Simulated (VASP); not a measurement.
# TiAs (P6_3/mmc) in VASP: notebook, part 2 of 2

VASP 6.6.1.

## 3. Single point, PBEsol (16.06 Å³/atom)

This run uses another cell than the first one, of 16.06 Å³/atom.

INCAR reads:

```
PREC = Accurate
ENCUT = 520
EDIFF = 1E-7
ISMEAR = 0
SIGMA = 0.1
LREAL = F
LASPH = T
NELM = 100
ALGO = Normal
ISIF = 2
LWAVE = F
LCHARG = F
GGA = PS
NBANDS = 25
```

KPOINTS reads:

```
regular mesh
0
Gamma
  12 12 8
```

POSCAR reads:

```
TiAs
1.0
    3.5006217206      0.0000000000      0.0000000000
   -1.7503108603      3.0316273391      0.0000000000
    0.0000000000      0.0000000000      6.0541409955
Ti As
2 2
Direct
    0.0000000000      0.0000000000      0.5000000000
    0.0000000000      0.0000000000      0.0000000000
    0.6666666667      0.3333333333      0.7500000000
    0.3333333333      0.6666666667      0.2500000000
```

Potentials or basis: VASP PAW PBE potentials, release 64 (Ti_sv, As).

The run is started by

```bash
> cat potpaw_PBE.64/Ti_sv/POTCAR potpaw_PBE.64/As/POTCAR > POTCAR
> mpirun -np 1 vasp_std > vasp.out
```

OUTCAR:

```text
PREC = Accurate
   ENCUT = 520
   EDIFF = 1E-7
   ISMEAR = 0
   LREAL = F
   LASPH = T
   NELM = 100
   ISIF = 2
   GGA = PS

 ion  position               nearest neighbor table
   1  0.000  0.000  0.500-   3 2.52   4 2.52   3 2.52   4 2.52   3 2.52   4 2.52
   2  0.000  0.000  0.000-   3 2.52   4 2.52   3 2.52   4 2.52   3 2.52   4 2.52
   3  0.667  0.333  0.750-   1 2.52   2 2.52   1 2.52   2 2.52   1 2.52   2 2.52
   4  0.333  0.667  0.250-   1 2.52   2 2.52   1 2.52   2 2.52   1 2.52   2 2.52

  LATTYP: Found a hexagonal cell.
 ALAT       =     3.5006217206
 C/A-ratio  =     1.7294473607

  Lattice vectors:

 A1 = (   3.5006217206,   0.0000000000,   0.0000000000)
 A2 = (  -1.7503108603,   3.0316273391,   0.0000000000)
 A3 = (   0.0000000000,   0.0000000000,   6.0541409955)

Analysis of symmetry for initial positions (statically):
=====================================================================
 Subroutine PRICEL returns:
 Original cell was already a primitive cell.

 Routine SETGRP: Setting up the symmetry group for a
 hexagonal supercell.

 Subroutine GETGRP returns: Found 24 space group operations
 (whereof 12 operations were pure point group operations)
 out of a pool of 24 trial point group operations.

The static configuration has the point symmetry D_3d.
 The point group associated with its full space group is D_6h.

Analysis of symmetry for dynamics (positions and initial velocities):
=====================================================================
 Subroutine PRICEL returns:
 Original cell was already a primitive cell.

 Routine SETGRP: Setting up the symmetry group for a
 hexagonal supercell.

 Subroutine GETGRP returns: Found 24 space group operations
 (whereof 12 operations were pure point group operations)
 out of a pool of 24 trial point group operations.

The dynamic configuration has the point symmetry D_3d.
[... 121 lines left out ...]
   IALGO  =     38    algorithm
   IMIX   =      4    mixing-type and parameters
     AMIX     =   0.40;   BMIX     =  1.00
     AMIX_MAG =   1.60;   BMIX_MAG =  1.00
  volume/ion in A,a.u.               =      16.06       108.40
  Fermi-wavevector in a.u.,A,eV,Ry     =   1.324169  2.502316 23.856762  1.753423
  Thomas-Fermi vector in A             =   2.453723
   LORBIT       =      0    0 simple, 1 ext, 2 COOP (PROOUT), +10 PAW based schemes
   GGA     = PS    functional components
   LHFCALC =     F    Hartree Fock is set to
   AEXX    =    0.0000 exact exchange contribution
   IVDW    =     0    specifies the selected vdW correction
   LEPSILON=     F    determine dielectric tensor
   LRPA    =     F    only Hartree local field effects (RPA)
 non-spin polarized calculation
 Gauss-broadening in eV      SIGMA  =   0.10
  energy-cutoff  :      520.00
  volume of cell :       64.25
 maximum number of plane-waves:      1786
 NGX is ok and might be reduce to    28
   NGX = 13   NGY = 13   NGZ = 23

 number of electron      34.0000011 magnetization

 Free energy of the ion-electron system (eV)
  ---------------------------------------------------
  ext. energy  EPLUGINS =         0.00000000
  ---------------------------------------------------
  free energy    TOTEN  =       -30.63234044 eV

  energy without entropy =      -30.61653690  energy(sigma->0) =      -30.62443867

 E-fermi :   8.4895     XC(G=0): -11.6854

 val. band max:        8.4861628870   @ k =   0.0000   0.0000   0.0000
 cond. band min:       8.4907189476   @ k =   0.0000   0.0000   0.1250
 fundamental gap:      0.0045560606
 Fermi energy:         8.4894738967

 k-point     1 :       0.0000    0.0000    0.0000
  band No.  band energies     occupation
      1     -48.3475      2.00000
      2     -48.3189      2.00000
      3     -24.8017      2.00000
      4     -24.7611      2.00000
      5     -24.7611      2.00000
      6     -24.7301      2.00000
[... 661 lines left out ...]
     24      11.8858      0.00000
     25      13.0692      0.00000

 [... further k-points ...]

------------------------ aborting loop because EDIFF is reached ----------------------------------------

  FORCE on cell =-STRESS in cart. coord.  units (eV):
  Direction    XX          YY          ZZ          XY          YZ          ZX
  --------------------------------------------------------------------------------------
  -------------------------------------------------------------------------------------
  Total        3.6251320      3.6251320      3.6511950      0.0000000      0.0000000      0.0000000
  in kB       90.3984283     90.3984283     91.0483502      0.0000000      0.0000000      0.0000000
  external PRESSURE =      90.6150689 kB  Pullay stress =       0.0000000 kB

 VOLUME and BASIS-vectors are now :
 -----------------------------------------------------------------------------
  energy-cutoff  :      520.00
  volume of cell :       64.25
      direct lattice vectors                 reciprocal lattice vectors
     3.500621721  0.000000000  0.000000000     0.285663542  0.164927923  0.000000000
    -1.750310860  3.031627339  0.000000000     0.000000000  0.329855846  0.000000000
     0.000000000  0.000000000  6.054140996     0.000000000  0.000000000  0.165176199

 POSITION                                       TOTAL-FORCE (eV/Angst)
 -----------------------------------------------------------------------------------
      0.00000      0.00000      3.02707        -0.000000      0.000000     -0.000000
      0.00000      0.00000      0.00000        -0.000000      0.000000     -0.000000
      1.75031      1.01054      4.54061         0.000000     -0.000000      0.000000
     -0.00000      2.02108      1.51354        -0.000000      0.000000     -0.000000
 -----------------------------------------------------------------------------------
    total drift:                               -0.000000      0.000000      0.000000

  FREE ENERGIE OF THE ION-ELECTRON SYSTEM (eV)
  ---------------------------------------------------
  free  energy   TOTEN  =       -30.6323404356 eV

  energy  without entropy=      -30.6165368963  energy(sigma->0) =      -30.62443867
```

Wall time 4 min (1 thread of AMD EPYC 7R43 (Zen 3), shared host); peak memory 0.25 GiB.

Results:

| Quantity | Value |
| --- | --- |
| Free energy | -30.6323 eV |
| Pressure | 9.1 GPa |
| Band gap on the k mesh | zero (bands 17 and 18 overlap by 1.23 eV) |

Caveat: the PAW data sets were made with another functional, which shifts forces and pressure a little.

## 4. Single point, PBEsol (16.58 Å³/atom)

This run uses another cell than the first one, of 16.58 Å³/atom.

INCAR reads:

```
SYSTEM = TiAs
PREC = Accurate
ENCUT = 520
EDIFF = 1E-6
ISMEAR = 0
SIGMA = 0.1
LREAL = .False.
LASPH = .True.
NELM = 60
ALGO = Normal
ISIF = 2
LWAVE = .False.
LCHARG = .True.
GGA = PS
LELF = .True.
LVHAR = .True.
NBANDS = 25
```

KPOINTS reads:

```
regular mesh
0
Gamma
  12 12 8
  0 0 0
```

POSCAR reads:

```
TiAs
1.0
    3.5550275031      0.0000000000      0.0000000000
   -1.7775137515      3.0787441288      0.0000000000
    0.0000000000      0.0000000000      6.0576035692
Ti As
2 2
Direct
    0.0000000000      0.0000000000      0.5000000000
    0.0000000000      0.0000000000      0.0000000000
    0.6666666667      0.3333333333      0.7500000000
    0.3333333333      0.6666666667      0.2500000000
```

The run is started by

```bash
> cat potpaw_PBE.64/Ti_sv/POTCAR potpaw_PBE.64/As/POTCAR > POTCAR
> mpirun -np 1 vasp_std > vasp.out
```

Wall time 3.6 min (1 thread of AMD EPYC 7R43 (Zen 3), shared host); peak memory 0.25 GiB.

It converged, with:

```
Free energy            : -30.7179 eV
Pressure               : 4.4 GPa
Band gap on the k mesh : zero (bands 17 and 18 overlap by 1.09 eV)
```

Stress tensor (GPa, compression positive):
```
4.38 0.00 0.00
0.00 4.38 0.00
0.00 0.00 4.49
```

Levels at points of the mesh, in eV from the Fermi level:
```
           k point  band 13  band 14  band 15  band 16  band 17  band 18  band 19  band 20  band 21  band 22
(0.00, 0.00, 0.00)    -2.75    -1.44    -0.09    -0.09    -0.02    -0.02     0.71     1.24     1.24     1.60
(0.50, 0.00, 0.00)    -3.73    -3.07    -2.91    -1.59    -1.14     0.40     1.15     1.35     1.70     1.73
(0.00, 0.00, 0.50)    -1.87    -1.87    -1.87    -1.87     0.50     0.50     0.50     0.50     1.19     1.19
(0.50, 0.00, 0.50)    -2.75    -2.75    -2.24    -2.24    -0.42    -0.42     1.48     1.48     1.88     1.88
```

Caveat: the PAW data sets were made with another functional, which shifts forces and pressure a little.

## 5. Single point, PBEsol

This run uses another cell than the first one, of 17.09 Å³/atom.

INCAR reads:

```
SYSTEM = TiAs
PREC     = Accurate       ! precision mode
ENCUT    = 520            ! plane-wave cutoff, eV
EDIFF    = 1E-6           ! SCF threshold, eV
ISMEAR   = 0              ! smearing method
SIGMA    = 0.1            ! smearing width, eV
LREAL    = .False.        ! projectors in reciprocal space
LASPH    = .True.         ! aspherical terms in the spheres
NELM     = 60             ! most SCF steps
ALGO     = Normal         ! electronic algorithm
ISIF     = 2              ! what is computed and relaxed
LWAVE    = .False.        ! write WAVECAR
LCHARG   = .False.        ! write CHGCAR
GGA      = PS             ! functional
NBANDS   = 25             ! bands
```

KPOINTS reads:

```
Automatic mesh
0
Gamma
  12 12 8
  0 0 0
```

POSCAR reads:

```
TiAs
1.0
    3.6036069868      0.0000000000      0.0000000000
   -1.8018034934      3.1208151958      0.0000000000
    0.0000000000      0.0000000000      6.0777132123
Ti As
2 2
Direct
    0.0000000000      0.0000000000      0.5000000000
    0.0000000000      0.0000000000      0.0000000000
    0.6666666667      0.3333333333      0.7500000000
    0.3333333333      0.6666666667      0.2500000000
```

The run is started by

```bash
> cat potpaw_PBE.64/Ti_sv/POTCAR potpaw_PBE.64/As/POTCAR > POTCAR
> mpirun -np 1 vasp_std > vasp.out
```

Run time: 3.8 min. Hardware: 1 thread of AMD EPYC 7R43 (Zen 3), shared host; peak memory 0.25 GiB.

The run converged. Its results:

```
Free energy            : -30.7477 eV
Pressure               : 0.3 GPa
Band gap on the k mesh : zero (bands 17 and 18 overlap by 0.96 eV)
```

Levels at points of the mesh, in eV from the Fermi level:
```tsv
k point	band 14	band 15	band 16	band 17	band 18	band 19	band 20	band 21
(0.00, 0.00, 0.00)	-1.39	-0.12	-0.12	-0.04	-0.04	0.70	1.09	1.09
(0.50, 0.00, 0.00)	-3.05	-2.88	-1.55	-1.22	0.44	1.10	1.24	1.55
(0.00, 0.00, 0.50)	-1.88	-1.88	-1.88	0.46	0.46	0.46	0.46	1.11
(0.50, 0.00, 0.50)	-2.69	-2.24	-2.24	-0.39	-0.39	1.38	1.38	1.75
```

Caveat: the PAW data sets were made with another functional, which shifts forces and pressure a little.

## 6. Single point, PBEsol (17.60 Å³/atom)

This run uses another cell than the first one, of 17.60 Å³/atom.

INCAR reads:

```
PREC = Accurate
ENCUT = 520
EDIFF = 1E-6
ISMEAR = 0
SIGMA = 0.1
LREAL = False
LASPH = True
NELM = 60
ALGO = Normal
ISIF = 2
LWAVE = False
LCHARG = True
GGA = PS
LELF = True
LVHAR = True
NBANDS = 25
```

KPOINTS reads:

```
Automatic mesh
0
Gamma
  12 12 8
```

POSCAR reads:

```
TiAs
1.0
    3.6517646178      0.0000000000      0.0000000000
   -1.8258823089      3.1625209276      0.0000000000
    0.0000000000      0.0000000000      6.0960246678
Ti As
2 2
Direct
    0.0000000000      0.0000000000      0.5000000000
    0.0000000000      0.0000000000      0.0000000000
    0.6666666667      0.3333333333      0.7500000000
    0.3333333333      0.6666666667      0.2500000000
```

Potentials or basis: VASP PAW PBE potentials, release 64 (Ti_sv, As).

The run is started by

```bash
> cat potpaw_PBE.64/Ti_sv/POTCAR potpaw_PBE.64/As/POTCAR > POTCAR
> mpirun -np 1 vasp_std > vasp.out
```

It took 3.8 min on 1 thread of AMD EPYC 7R43 (Zen 3), shared host; peak memory 0.25 GiB.

The run converged. Its results:

| Item | Value |
| --- | --- |
| Free energy | -30.7293 eV |
| Pressure | -3.1 GPa |
| Band gap on the k mesh | zero (bands 17 and 18 overlap by 0.83 eV) |

Stress tensor (GPa, compression positive):
```
-3.17  0.00  0.00
 0.00 -3.17  0.00
 0.00  0.00 -3.08
```

Levels at points of the mesh, in eV from the Fermi level:
```csv
k point,band 15,band 16,band 17,band 18,band 19,band 20
"(0.00, 0.00, 0.00)",-0.15,-0.15,-0.05,-0.05,0.69,0.96
"(0.50, 0.00, 0.00)",-2.85,-1.50,-1.30,0.47,1.04,1.14
"(0.00, 0.00, 0.50)",-1.90,-1.90,0.42,0.42,0.42,0.42
"(0.50, 0.00, 0.50)",-2.24,-2.24,-0.36,-0.36,1.28,1.28
```

Caveat: the PAW data sets were made with another functional, which shifts forces and pressure a little.

## 7. Summary

```csv
cell,k mesh,gap on the mesh (eV),pressure (GPa)
"a = 3.694, b = 3.694, c = 6.407 Å, angles 90.0, 90.0, 120.0°, 4 atoms",15 × 15 × 8,none,-10.8
"a = 3.501, b = 3.501, c = 6.054 Å, angles 90.0, 90.0, 120.0°, 4 atoms",12 × 12 × 8,none,9.1
"a = 3.555, b = 3.555, c = 6.058 Å, angles 90.0, 90.0, 120.0°, 4 atoms",12 × 12 × 8,none,4.4
"a = 3.604, b = 3.604, c = 6.078 Å, angles 90.0, 90.0, 120.0°, 4 atoms",12 × 12 × 8,none,0.3
"a = 3.652, b = 3.652, c = 6.096 Å, angles 90.0, 90.0, 120.0°, 4 atoms",12 × 12 × 8,none,-3.1
```

Alike in all rows: task single point; level PBEsol; potentials or basis VASP PAW PBE potentials, release 64 (Ti_sv, As); no spin polarisation; cutoff (eV) 520; smearing gaussian 0.1 eV.

Caveats: the PAW data sets were made with another functional, which shifts forces and pressure a little.

Total energies depend on the potentials used, so only differences within one code and one set of settings carry meaning.
